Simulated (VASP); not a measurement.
# Ba8LiF16 (a cell with a defect) in VASP: single point with PBE

Aim: the single point of Ba8LiF16 (a cell with a defect) with PBE.

Everything below comes from runs of VASP 6.6.1. Logs are shortened: lines on timing, memory, paths and dates and some standing lists are left out, and cuts for length are marked.

## 1. The cell of the first run

The cell holds a defect, 25 atoms: a = 8.831 Å, b = 8.831 Å, c = 8.831 Å, α = 60.00°, β = 60.00°, γ = 60.00°.

## 2. Single point, PBE

INCAR reads:

```
  PREC = Accurate
  ENCUT = 650
  EDIFF = 1E-6
  ISMEAR = 0
  SIGMA = 0.02
  LREAL = False
  LASPH = True
  NELM = 120
  ALGO = Normal
  ISIF = 2
  LWAVE = False
  LCHARG = False
  GGA = PE
  NBANDS = 116
  NELECT = 194.0
  GGA_COMPAT = False
```

KPOINTS reads:

```
Automatic mesh
0
Gamma
  2 2 2
```

POSCAR reads:

```
Ba8LiF16
1.0
   -6.2447829682      6.2447829682      0.0000000000
   -6.2447829682      0.0000000000      6.2447829682
    0.0000000000      6.2447829682      6.2447829682
Ba F Li
8 16 1
Direct
    1.0084275198      0.4890184360      0.0109238384
    0.4988245414      0.4992085419      0.0007001044
    1.0002080187      0.0008530320     -0.0000840702
    1.0031302980      0.4953915958      0.4958037799
    0.4942640946      0.0041868549      0.0046421149
    0.5012472837      0.5000241827      0.4989996475
    1.0155488241      0.0177117444      0.4822159578
    0.4979149021      0.0015184675      0.4983816917
    0.8685205759      0.8663975237      0.4062792115
    0.3775806160      0.8684734165      0.3762771280
    0.8684856668      0.3784827290      0.3767894756
    0.8645306054      0.8602401440      0.8563189509
    0.3756592522      0.3773994248      0.3788395068
    0.3807745621      0.8735285962      0.8730979968
    0.8712976940      0.3928378316      0.8692936212
    0.3763121172      0.3764461490      0.8677283947
    0.6337843157      0.6308982266      0.1064095427
    0.1207704101      0.6318038625      0.1236139036
    0.6315249097      0.1212804358      0.1226787230
    0.6275708892      0.6268892001      0.6264417867
    0.1238634719      0.1232304636      0.1215077456
    0.0800149505      0.6441716262      0.6401810952
    0.6417188588      0.0925779171      0.6339272350
    0.1225766378      0.1238027813      0.6310980734
    0.8131027172      0.7704065977      0.7302023182
```

Potentials or basis: VASP PAW PBE potentials, release 64 (Ba_sv, F, Li_sv).

Run with:

```console
$ cat potpaw_PBE.64/Ba_sv/POTCAR potpaw_PBE.64/F/POTCAR potpaw_PBE.64/Li_sv/POTCAR > POTCAR
$ mpirun -np 1 vasp_std > vasp.out
```

OUTCAR:

```text
PREC = Accurate
   ENCUT = 650
   EDIFF = 1E-6
   ISMEAR = 0
   LREAL = False
   LASPH = True
   NELM = 120
   ISIF = 2
   GGA = PE
   NELECT = 194.0

 ion  position               nearest neighbor table
   1  0.008  0.489  0.011-  21 2.64  11 2.64  18 2.66  16 2.66  22 2.70  12 2.71  17 2.71  15 2.71
                            25 3.02   7 4.16   5 4.29   4 4.29   2 4.33   6 4.40   3 4.40   3 4.44
   2  0.499  0.499  0.001-  17 2.69  15 2.69  20 2.70  14 2.70  19 2.73  18 2.73  13 2.73  16 2.73
                            25 3.67   1 4.33   5 4.37   4 4.38   8 4.40   3 4.41   6 4.42   6 4.42
   3  0.000  0.001  1.000-  21 2.65  19 2.66  24 2.66  18 2.66  14 2.74  15 2.83   9 2.93  12 3.03
                             1 4.40   5 4.40   7 4.41   4 4.41   8 4.41   2 4.41   2 4.42   8 4.42
   4  0.003  0.495  0.496-  11 2.67  24 2.68  18 2.69  13 2.69   9 2.69  22 2.69  15 2.70  20 2.71
                            25 3.24   7 4.23   1 4.29   8 4.37   2 4.38   6 4.40   3 4.41   3 4.42
   5  0.494  0.004  0.005-  21 2.67  10 2.68  16 2.69  19 2.69  23 2.69  12 2.69  17 2.70  14 2.71
                            25 3.23   7 4.22   1 4.29   8 4.36   2 4.37   3 4.40   6 4.41   6 4.42
   6  0.501  0.500  0.499-  11 2.65  13 2.66  10 2.66  16 2.66  20 2.74  17 2.83  23 2.94  22 3.04
                             1 4.40   4 4.40   7 4.41   5 4.41   8 4.41   2 4.42   2 4.42   8 4.42
   7  0.016  0.018  0.482-  21 2.61  11 2.61  24 2.62  10 2.62  23 2.72   9 2.72  22 2.73  12 2.74
                            25 2.82   1 4.16   5 4.22   4 4.23   8 4.26   6 4.41   3 4.41   3 4.43
   8  0.498  0.002  0.498-  23 2.68   9 2.68  20 2.70  14 2.70  24 2.71  10 2.71  19 2.71  13 2.71
                            25 3.46   7 4.26   5 4.36   4 4.37   2 4.40   6 4.41   3 4.41   3 4.42
   9  0.869  0.866  0.406-   8 2.68   4 2.69   7 2.72   3 2.93
  10  0.378  0.868  0.376-   7 2.62   6 2.66   5 2.68   8 2.71
  11  0.868  0.378  0.377-   7 2.61   1 2.64   6 2.65   4 2.67
  12  0.865  0.860  0.856-  25 1.96   5 2.69   1 2.71   7 2.74   3 3.03
  13  0.376  0.377  0.379-   6 2.66   4 2.69   8 2.71   2 2.73
  14  0.381  0.874  0.873-   2 2.70   8 2.70   5 2.71   3 2.74
  15  0.871  0.393  0.869-   2 2.69   4 2.70   1 2.71   3 2.83
  16  0.376  0.376  0.868-   1 2.66   6 2.66   5 2.69   2 2.73
  17  0.634  0.631  0.106-   2 2.69   5 2.70   1 2.71   6 2.83
  18  0.121  0.632  0.124-   1 2.66   3 2.66   4 2.69   2 2.73
  19  0.632  0.121  0.123-   3 2.66   5 2.69   8 2.71   2 2.73
  20  0.628  0.627  0.626-   2 2.70   8 2.70   4 2.71   6 2.74
  21  0.124  0.123  0.122-   7 2.61   1 2.64   3 2.65   5 2.67
  22  0.080  0.644  0.640-  25 1.95   4 2.69   1 2.70   7 2.73   6 3.04
  23  0.642  0.093  0.634-   8 2.68   5 2.69   7 2.72   6 2.94
  24  0.123  0.124  0.631-   7 2.62   3 2.66   4 2.68   8 2.71
  25  0.813  0.770  0.730-  22 1.95  12 1.96   7 2.82   1 3.02   5 3.23   4 3.24   8 3.46   2 3.67

  LATTYP: Found a face centered cubic cell.
 ALAT       =    12.4895659364

  Lattice vectors:

 A1 = (  -6.2447829682,   6.2447829682,   0.0000000000)
 A2 = (  -6.2447829682,   0.0000000000,   6.2447829682)
 A3 = (   0.0000000000,   6.2447829682,   6.2447829682)

Analysis of symmetry for initial positions (statically):
=====================================================================
 Subroutine PRICEL returns:
 Original cell was already a primitive cell.

 Routine SETGRP: Setting up the symmetry group for a
 face centered cubic supercell.

 Subroutine GETGRP returns: Found  1 space group operations
 (whereof  1 operations were pure point group operations)
 out of a pool of 48 trial point group operations.

The static configuration has the point symmetry C_1 .

Analysis of symmetry for dynamics (positions and initial velocities):
=====================================================================
 Subroutine PRICEL returns:
 Original cell was already a primitive cell.

 Routine SETGRP: Setting up the symmetry group for a
 face centered cubic supercell.

 Subroutine GETGRP returns: Found  1 space group operations
 (whereof  1 operations were pure point group operations)
 out of a pool of 48 trial point group operations.

The dynamic configuration has the point symmetry C_1 .

 Subroutine INISYM returns: Found  1 space group operations
 (whereof  1 operations are pure point group operations),
 and found     1 'primitive' translations

----------------------------------------------------------------------------------------

                                     Primitive cell

  volume of cell :     487.0595

  direct lattice vectors                    reciprocal lattice vectors
    -6.244782968  6.244782968  0.000000000    -0.080066834  0.080066834 -0.080066834
    -6.244782968  0.000000000  6.244782968    -0.080066834 -0.080066834  0.080066834
     0.000000000  6.244782968  6.244782968     0.080066834  0.080066834  0.080066834

  length of vectors
     8.831456768  8.831456768  8.831456768     0.138679824  0.138679824  0.138679824

  position of ions in fractional coordinates (direct lattice)
     0.008427520  0.489018436  0.010923838
     0.498824541  0.499208542  0.000700104
     0.000208019  0.000853032  0.999915930
     0.003130298  0.495391596  0.495803780
     0.494264095  0.004186855  0.004642115
     0.501247284  0.500024183  0.498999647
[... 17 lines left out ...]
     0.122576638  0.123802781  0.631098073
     0.813102717  0.770406598  0.730202318

  ion indices of the primitive-cell ions
   primitive index   ion index
                 1           1
                 2           2
                 3           3
                 4           4
                 5           5
                 6           6
[... 17 lines left out ...]
                24          24
                25          25

----------------------------------------------------------------------------------------

 KPOINTS: Automatic mesh

Automatic generation of k-mesh.
 Grid dimensions read from file:
 generate k-points for:    2    2    2

 Generating k-lattice:

  Cartesian coordinates                     Fractional coordinates (reciprocal lattice)
    -0.040033417  0.040033417 -0.040033417     0.500000000  0.000000000  0.000000000
    -0.040033417 -0.040033417  0.040033417     0.000000000  0.500000000  0.000000000
     0.040033417  0.040033417  0.040033417     0.000000000  0.000000000  0.500000000

  Length of vectors
     0.069339912  0.069339912  0.069339912

  Shift w.r.t. Gamma in fractional coordinates (k-lattice)
     0.000000000  0.000000000  0.000000000

 Subroutine IBZKPT returns following result:
 ===========================================

 Found      8 irreducible k-points:

 Following reciprocal coordinates:
            Coordinates               Weight
  0.000000  0.000000  0.000000      1.000000
  0.500000  0.000000  0.000000      1.000000
  0.000000  0.500000  0.000000      1.000000
  0.000000  0.000000  0.500000      1.000000
  0.500000  0.500000  0.500000      1.000000
  0.500000  0.500000  0.000000      1.000000
  0.000000  0.500000  0.500000      1.000000
  0.500000  0.000000  0.500000      1.000000
   k-points           NKPTS =      8   k-points in BZ     NKDIM =      8   number of bands    NBANDS=    116
   number of dos      NEDOS =    301   number of ions     NIONS =     25
   total plane-waves  NPLWV = 512000
   dimension x,y,z NGX =    80 NGY =   80 NGZ =   80
   dimension x,y,z NGXF=   160 NGYF=  160 NGZF=  160
   ions per type =               8  16   1
   NGX,Y,Z   is equivalent  to a cutoff of  15.06, 15.06, 15.06 a.u.
   NGXF,Y,Z  is equivalent  to a cutoff of  30.12, 30.12, 30.12 a.u.
 SYSTEM =  unknown system
   PREC   = accura    normal or accurate (medium, high low for compatibility)
   ISTART =      0    job   : 0-new  1-cont  2-samecut
   ICHARG =      2    charge: 1-file 2-atom 10-const
   ISPIN  =      1    spin polarized calculation?
   LNONCOLLINEAR =      F non collinear calculations
   LSORBIT =      F    spin-orbit coupling
   LASPH  =      T    aspherical Exc in radial PAW
   ENCUT  =  650.0 eV  47.77 Ry    6.91 a.u.  18.36 18.36 18.36*2*pi/ulx,y,z
   NELM   =    120;   NELMIN=  2; NELMDL= -5     # of ELM steps
   EDIFF  = 0.1E-05   stopping-criterion for ELM
   LREAL  =      F    real-space projection
   EDIFFG = 0.1E-04   stopping-criterion for IOM
   NSW    =      0    number of steps for IOM
   IBRION =     -1    ionic relax: 0-MD 1-quasi-New 2-CG
   NFREE  =      0    steps in history (QN), initial steepest desc. (CG)
   ISIF   =      2    stress and relaxation
   ISYM   =      2    0-nonsym 1-usesym 2-fastsym
   POTIM  = 0.5000    time-step for ionic-motion
   TEBEG  =    0.0;   TEEND  =   0.0 temperature during run
   PSTRESS=    0.0 pullay stress
   NELECT =     194.0000    total number of electrons
   NUPDOWN=      -1.0000    fix difference up-down
   EMIN   =  10.00;   EMAX   =-10.00  energy-range for DOS
   EFERMI =   0.00;   METHOD = LEGACY
   ISMEAR =     0;   SIGMA  =   0.02  broadening in eV -4-tet -1-fermi 0-gaus
   EFERMI_NEDOS =   21; number of points for ismear=-14 and -15
   IALGO  =     38    algorithm
   IMIX   =      4    mixing-type and parameters
     AMIX     =   0.40;   BMIX     =  1.00
     AMIX_MAG =   1.60;   BMIX_MAG =  1.00
  volume/ion in A,a.u.               =      19.48       131.47
  Fermi-wavevector in a.u.,A,eV,Ry     =   1.204522  2.276216 19.740328  1.450873
  Thomas-Fermi vector in A             =   2.340245
   LORBIT       =      0    0 simple, 1 ext, 2 COOP (PROOUT), +10 PAW based schemes
   GGA     = PE    functional components
   LHFCALC =     F    Hartree Fock is set to
   AEXX    =    0.0000 exact exchange contribution
   IVDW    =     0    specifies the selected vdW correction
   LEPSILON=     F    determine dielectric tensor
   LRPA    =     F    only Hartree local field effects (RPA)
 non-spin polarized calculation
 Gauss-broadening in eV      SIGMA  =   0.02
  energy-cutoff  :      650.00
  volume of cell :      487.06
 maximum number of plane-waves:     18366
 NGX is ok and might be reduce to    80
   NGX = 37   NGY = 37   NGZ = 37

 number of electron     193.9999994 magnetization

 Free energy of the ion-electron system (eV)
  ---------------------------------------------------
  ext. energy  EPLUGINS =         0.00000000
  ---------------------------------------------------
  free energy    TOTEN  =      -141.24605446 eV

  energy without entropy =     -141.24605446  energy(sigma->0) =     -141.24605446

 E-fermi :  -1.6971     XC(G=0):  -8.6466

 val. band max:       -1.9051169510   @ k =   0.0000   0.5000   0.5000
 cond. band min:       4.5820243404   @ k =   0.0000   0.0000   0.0000
 fundamental gap:      6.4871412915
 Fermi energy:        -1.6970852537

 k-point     1 :       0.0000    0.0000    0.0000
  band No.  band energies     occupation
      1     -45.0613      2.00000
      2     -25.1900      2.00000
      3     -25.1275      2.00000
      4     -24.9868      2.00000
      5     -24.8885      2.00000
      6     -24.8442      2.00000
[... 101 lines left out ...]
    108       6.9213      0.00000
    109       6.9371      0.00000

 k-point     2 :       0.5000    0.0000    0.0000
  band No.  band energies     occupation
      1     -45.0614      2.00000
      2     -25.1437      2.00000
      3     -25.1428      2.00000
      4     -24.9949      2.00000
      5     -24.8762      2.00000
      6     -24.8748      2.00000
[... 664 lines left out ...]
 k-point     8 :       0.5000    0.0000    0.5000
  band No.  band energies     occupation
      1     -45.0614      2.00000
      2     -25.1432      2.00000
      3     -25.1274      2.00000
      4     -25.0027      2.00000
      5     -24.8818      2.00000
      6     -24.8522      2.00000
[... 101 lines left out ...]
    108       6.9542      0.00000
    109       7.0234      0.00000
 [bands above 109 left out]

------------------------ aborting loop because EDIFF is reached ----------------------------------------

  FORCE on cell =-STRESS in cart. coord.  units (eV):
  Direction    XX          YY          ZZ          XY          YZ          ZX
  --------------------------------------------------------------------------------------
  -------------------------------------------------------------------------------------
  Total        0.7316944     -0.1229895     -0.2860385      0.1083518     -0.0031466      0.0110675
  in kB        2.4069013     -0.4045727     -0.9409208      0.3564222     -0.0103506      0.0364064
  external PRESSURE =       0.3538026 kB  Pullay stress =       0.0000000 kB

 VOLUME and BASIS-vectors are now :
 -----------------------------------------------------------------------------
  energy-cutoff  :      650.00
  volume of cell :      487.06
      direct lattice vectors                 reciprocal lattice vectors
    -6.244782968  6.244782968  0.000000000    -0.080066834  0.080066834 -0.080066834
    -6.244782968  0.000000000  6.244782968    -0.080066834 -0.080066834  0.080066834
     0.000000000  6.244782968  6.244782968     0.080066834  0.080066834  0.080066834

 POSITION                                       TOTAL-FORCE (eV/Angst)
 -----------------------------------------------------------------------------------
     -3.10644      0.12085      3.12203         0.013363      0.005225     -0.001076
     -6.23250      3.11942      3.12182         0.023160     -0.003249     -0.000229
     -0.00663      6.24556      6.24958         0.017638     -0.010571      0.004859
     -3.11316      3.11574      6.18980         0.007241     -0.000669     -0.013634
     -3.11272      3.11556      0.05514         0.008429     -0.001283      0.019048
     -6.25272      6.24632      6.23869         0.017097     -0.011147     -0.003653
[... 17 lines left out ...]
     -1.53859      4.70654      4.71419        -0.007907      0.019797      0.013340
     -9.88867      9.63760      9.37098        -0.079910     -0.055418      0.005682
 -----------------------------------------------------------------------------------
    total drift:                               -0.000417      0.000698      0.000159

  FREE ENERGIE OF THE ION-ELECTRON SYSTEM (eV)
  ---------------------------------------------------
  free  energy   TOTEN  =      -141.2460544595 eV

  energy  without entropy=     -141.2460544595  energy(sigma->0) =     -141.24605446
```

Run time: 44 min. Hardware: 1 thread of Oxide Virtual Turin-like, shared host; peak memory 1.2 GiB.

Results:

| Item | Value |
| --- | --- |
| Free energy | -141.2461 eV |
| Largest force | 0.097 eV/Å |

Forces in eV/Å, atoms in the order of the input:
```
Ba   0.013  0.005 -0.001
Ba   0.023 -0.003  0.000
Ba   0.018 -0.011  0.005
Ba   0.007 -0.001 -0.014
Ba   0.008 -0.001  0.019
Ba   0.017 -0.011 -0.004
Ba  -0.034 -0.012 -0.002
Ba   0.011 -0.023  0.000
F   -0.009  0.018  0.008
F   -0.009  0.019 -0.013
F    0.000 -0.012  0.021
F   -0.007 -0.004  0.007
F    0.007  0.001 -0.008
F    0.001 -0.001  0.006
F    0.024  0.029 -0.027
F   -0.001  0.006 -0.003
F    0.023  0.028  0.027
F   -0.002  0.006  0.003
F    0.007  0.000  0.007
F    0.002 -0.002 -0.006
F    0.000 -0.012 -0.022
F   -0.007 -0.005 -0.009
F   -0.006  0.022 -0.012
F   -0.008  0.020  0.013
Li  -0.080 -0.055  0.006
```

Levels at points of the mesh, in eV from the Fermi level:
```csv
k point,band 93,band 94,band 95,band 96,band 97,band 98,band 99,band 100,band 101,band 102
"(0.00, 0.00, 0.00)",-0.32,-0.32,-0.31,-0.31,-0.30,6.28,6.81,6.84,6.85,8.09
"(0.50, 0.00, 0.00)",-0.33,-0.31,-0.29,-0.28,-0.27,6.90,7.31,7.34,7.39,7.42
"(0.00, 0.50, 0.00)",-0.33,-0.31,-0.30,-0.29,-0.28,6.89,7.31,7.36,7.38,7.40
"(0.00, 0.00, 0.50)",-0.33,-0.31,-0.30,-0.29,-0.28,6.89,7.31,7.36,7.38,7.40
"(0.50, 0.50, 0.50)",-0.33,-0.31,-0.29,-0.28,-0.27,6.90,7.31,7.33,7.39,7.42
"(0.50, 0.50, 0.00)",-0.30,-0.29,-0.28,-0.22,-0.21,6.80,7.17,7.38,7.46,7.71
"(0.00, 0.50, 0.50)",-0.30,-0.28,-0.27,-0.22,-0.21,6.94,7.17,7.40,7.40,7.54
"(0.50, 0.00, 0.50)",-0.29,-0.28,-0.27,-0.22,-0.21,6.91,7.17,7.39,7.41,7.55
```

Caveat: the k points lie up to 0.44 Å⁻¹ apart; the cell carries a net charge on a neutralising background, which shifts energy and pressure; the cell is charged against a uniform background, so pressure and absolute levels hang on convention; spin-orbit coupling is left out, which moves the levels of the heavy elements.
